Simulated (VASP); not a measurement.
# LiCuOF (P4/mmm) in VASP: further runs, part 2 of 2

VASP 6.6.1.

## 3. Relaxation of cell and atoms, LDA, target pressure 20 GPa, at which the enthalpy is minimised

This run uses another cell than the first one, of 9.74 Å³/atom, 1.274 times its volume.

Contents of INCAR:

```
ALGO = Normal ; EDIFF = 1E-6
EDIFFG = -0.01 ; ENCUT = 600
IBRION = 2 ; ISIF = 3
ISMEAR = -1 ; LASPH = True
LCHARG = False ; LREAL = False
LWAVE = False ; NELM = 100
NSW = 80 ; PREC = Accurate
PSTRESS = 200.0 ; SIGMA = 0.1
```

Contents of KPOINTS:

```
k-points
0
Gamma
  8 8 4
```

Contents of POSCAR:

```
LiCuOF
1.0
    2.7944980000      0.0000000000      0.0000000000
    0.0000000000      2.7944980000      0.0000000000
    0.0000000000      0.0000000000      4.9883930000
Li Cu O F
1 1 1 1
Direct
    0.5000000000      0.5000000000      0.5000000000
    0.0000000000      0.0000000000      0.0000000000
    0.5000000000      0.5000000000      0.0000000000
    0.0000000000      0.0000000000      0.5000000000
```

Potentials or basis: VASP PAW LDA potentials, release 64 (Li_sv, Cu, O, F).

Started as:

```console
> cat potpaw_LDA.64/Li_sv/POTCAR potpaw_LDA.64/Cu/POTCAR potpaw_LDA.64/O/POTCAR potpaw_LDA.64/F/POTCAR > POTCAR
> mpirun -np 1 vasp_std > vasp.out
```

OUTCAR:

```text
EDIFF = 1E-6
   EDIFFG = -0.01
   ENCUT = 600
   IBRION = 2
   ISIF = 3
   ISMEAR = -1
   LASPH = True
   LREAL = False
   NELM = 100
   NSW = 80
   PREC = Accurate
   PSTRESS = 200.0

 ion  position               nearest neighbor table
   1  0.500  0.500  0.500-   4 1.98   4 1.98   4 1.98   4 1.98
   2  0.000  0.000  0.000-   3 1.98   3 1.98   3 1.98   3 1.98
   3  0.500  0.500  0.000-   2 1.98   2 1.98   2 1.98   2 1.98
   4  0.000  0.000  0.500-   1 1.98   1 1.98   1 1.98   1 1.98

  LATTYP: Found a simple tetragonal cell.
 ALAT       =     2.7944980000
 C/A-ratio  =     1.7850766041

  Lattice vectors:

 A1 = (   2.7944980000,   0.0000000000,   0.0000000000)
 A2 = (   0.0000000000,   2.7944980000,   0.0000000000)
 A3 = (   0.0000000000,   0.0000000000,   4.9883930000)

Analysis of symmetry for initial positions (statically):
=====================================================================
 Subroutine PRICEL returns:
 Original cell was already a primitive cell.

 Routine SETGRP: Setting up the symmetry group for a
 simple tetragonal supercell.

 Subroutine GETGRP returns: Found 16 space group operations
 (whereof 16 operations were pure point group operations)
 out of a pool of 16 trial point group operations.

The static configuration has the point symmetry D_4h.
[... 282 lines left out ...]

  enthalpy is  TOTEN    =       -17.4191171444 eV   P V=        4.0688741910

[... ionic steps 4 to 11 ...]

--------------------------------------- Ionic step       12  -------------------------------------------

 number of electron      26.9999971 magnetization

------------------------ aborting loop because EDIFF is reached ----------------------------------------
[... 75 lines left out ...]
--------------------------------------- Ionic step       14  -------------------------------------------

 number of electron      26.9999971 magnetization

 Free energy of the ion-electron system (eV)
  ---------------------------------------------------
  ext. energy  EPLUGINS =         0.00000000
  ---------------------------------------------------
  free energy    TOTEN  =       -21.46173528 eV

  energy without entropy =      -21.41085432  energy(sigma->0) =      -21.43629480

 E-fermi :   6.1104     XC(G=0): -12.6458

 val. band max:        6.1015079728   @ k =   0.5000   0.1250   0.5000
 cond. band min:       6.1500902690   @ k =   0.3750   0.0000   0.5000
 fundamental gap:      0.0485822962
 Fermi energy:         6.1104252205

 k-point     1 :       0.0000    0.0000    0.0000
  band No.  band energies     occupation
      1     -37.6494      2.00000
      2     -18.1847      2.00000
      3     -13.5312      2.00000
      4      -1.9487      2.00000
      5       0.7891      2.00000
      6       0.7891      2.00000
[... 457 lines left out ...]
      4      -2.3666      2.00000
      5      -1.2726      2.00000
      6      -0.4303      2.00000
[... 9 lines left out ...]
     16      14.5774      0.00000
     17      16.8931      0.00000

 [... further k-points ...]

------------------------ aborting loop because EDIFF is reached ----------------------------------------

  FORCE on cell =-STRESS in cart. coord.  units (eV):
  Direction    XX          YY          ZZ          XY          YZ          ZX
  --------------------------------------------------------------------------------------
  -------------------------------------------------------------------------------------
  Total        3.8346038      3.8346038      3.7995310      0.0000000      0.0000000      0.0000000
  in kB      200.9132469    200.9132469    199.0756139      0.0000000      0.0000000      0.0000000
  external PRESSURE =       0.3007026 kB  Pullay stress =     200.0000000 kB
[... 23 lines left out ...]
  energy  without entropy=      -21.4108543173  energy(sigma->0) =      -21.43629480

  enthalpy is  TOTEN    =       -17.6445615626 eV   P V=        3.8171737213

 reached required accuracy - stopping structural energy minimisation
```

OSZICAR:

```text
N       E                     dE             d eps       ncg     rms          rms(c)
DAV:   1     0.252058952890E+03    0.25206E+03   -0.15281E+04  1554   0.237E+03
DAV:   2     0.227543197053E+01   -0.24978E+03   -0.24251E+03  1699   0.456E+02
DAV:   3    -0.237050167676E+02   -0.25980E+02   -0.25729E+02  2075   0.158E+02
[... 139 lines left out ...]
DAV:   1    -0.214619675963E+02   -0.81090E-03   -0.11985E-02  1533   0.118E+00    0.106E-01
DAV:   2    -0.214617983625E+02    0.16923E-03   -0.39689E-04  2151   0.315E-01    0.497E-02
DAV:   3    -0.214617474738E+02    0.50889E-04   -0.74250E-05  2338   0.232E-01    0.240E-02
DAV:   4    -0.214617358138E+02    0.11660E-04   -0.32988E-05  2064   0.178E-01    0.548E-03
DAV:   5    -0.214617352839E+02    0.52986E-06   -0.31348E-06  1396   0.474E-02
  14 F= -.17644562E+02 E0= -.17619121E+02  d E =-.477195E-04
```

CONTCAR:

```text
LiCuOF
   1.00000000000000
     2.6965651593004054   -0.0000000000000000   -0.0000000000000000
    -0.0000000000000000    2.6965651593004054    0.0000000000000000
     0.0000000000000000    0.0000000000000000    4.2053357400266691
  Li              Cu              O               F
     1     1     1     1
Direct
     0.5000000000000000    0.5000000000000000    0.5000000000000000
     0.0000000000000000    0.0000000000000000    0.0000000000000000
     0.5000000000000000    0.5000000000000000    0.0000000000000000
     1.0000000000000000    0.0000000000000000    0.5000000000000000

  0.00000000E+00  0.00000000E+00  0.00000000E+00
  0.00000000E+00  0.00000000E+00  0.00000000E+00
  0.00000000E+00  0.00000000E+00  0.00000000E+00
  0.00000000E+00  0.00000000E+00  0.00000000E+00
```

It took 3.8 min on 1 thread of Intel Xeon Platinum 8259CL at 2.50GHz (Skylake/Cascade Lake), shared host; peak memory 0.18 GiB.

What came out:

```
Free energy                                            : -21.4617 eV
Relaxed volume                                         : 7.64 Å³/atom
Relaxed cell                                           : a = 2.697 Å, b = 2.697 Å, c = 4.205 Å, α = 90.00°, β = 90.00°, γ = 90.00°
Space group after relaxing (to 0.05 Å)                 : P4/mmm (No. 123)
Energy change on relaxing (the enthalpy is what falls) : +25.9 meV/atom
Ionic steps                                            : 14
Pressure after relaxing                                : 20.0 GPa
Band gap on the k mesh                                 : none (metal or under the smearing width)
```

Step by step:
```tsv
step	energy change (eV)	largest force (eV/Å)	pressure (GPa)	volume (Å³)
1	0.0000	0.0000	-10.24	38.96
2	0.7358	0.0000	48.18	29.48
3	0.0773	0.0000	18.55	32.60
4	0.0629	0.0000	19.12	31.77
5	0.1126	0.0000	22.03	30.65
6	0.6220	0.0000	39.46	28.25
7	0.1441	0.0000	23.40	30.33
8	0.1681	0.0000	24.43	30.13
9	0.0379	0.0000	15.06	31.19
10	0.0984	0.0000	19.86	30.62
11	0.0972	0.0000	19.72	30.63
12	0.1055	0.0000	20.20	30.56
13	0.1042	0.0000	20.11	30.57
14	0.1036	0.0000	20.03	30.58
```

Final structure:
```xyz
4
Lattice="2.6966 0.0000 0.0000 0.0000 2.6966 0.0000 0.0000 0.0000 4.2053" Properties=species:S:1:pos:R:3 pbc="T T T"
Li    1.3483    1.3483    2.1027
Cu    0.0000    0.0000    0.0000
O     1.3483    1.3483    0.0000
F     2.6966    0.0000    2.1027
```

Levels at points of the mesh, in eV from the Fermi level:
| k point | band 11 | band 12 | band 13 | band 14 | band 15 | band 16 | band 17 |
| --- | --- | --- | --- | --- | --- | --- | --- |
| (0.00, 0.00, 0.00) | -2.67 | -2.22 | -2.22 | -2.09 | 3.76 | 10.62 | 11.04 |
| (0.50, 0.00, 0.00) | -2.10 | -1.36 | -0.69 | 1.79 | 8.17 | 8.93 | 9.78 |
| (0.50, 0.50, 0.00) | -2.93 | -1.97 | -1.84 | -1.42 | 6.98 | 11.83 | 12.16 |
| (0.00, 0.00, 0.50) | -2.67 | -1.99 | -1.99 | -0.91 | 5.72 | 7.95 | 12.45 |
| (0.50, 0.00, 0.50) | -1.90 | -0.60 | 0.10 | 1.79 | 5.69 | 7.01 | 11.42 |
| (0.50, 0.50, 0.50) | -2.49 | -1.84 | -1.42 | -1.05 | 8.66 | 11.45 | 11.45 |

Caveat: the cutoff is under 1.25 times the usual one of these potentials, so pressure, stress and relaxed cells hold a basis-set (Pulay) error; the cell is relaxed towards a set pressure, so the enthalpy falls and the energy may rise; the volume moved by over 15 % at a fixed basis, so the end points are rough; an odd number of electrons without spin polarisation forces a metal; a magnetic or distorted state may lie lower; the run has no spin polarisation; semilocal functionals often make such compounds metallic where correlation or magnetic order opens a gap, which also shifts bond lengths. With open d or f shells a metallic result of LDA can be an artefact of self-interaction; +U or a hybrid may open a gap.
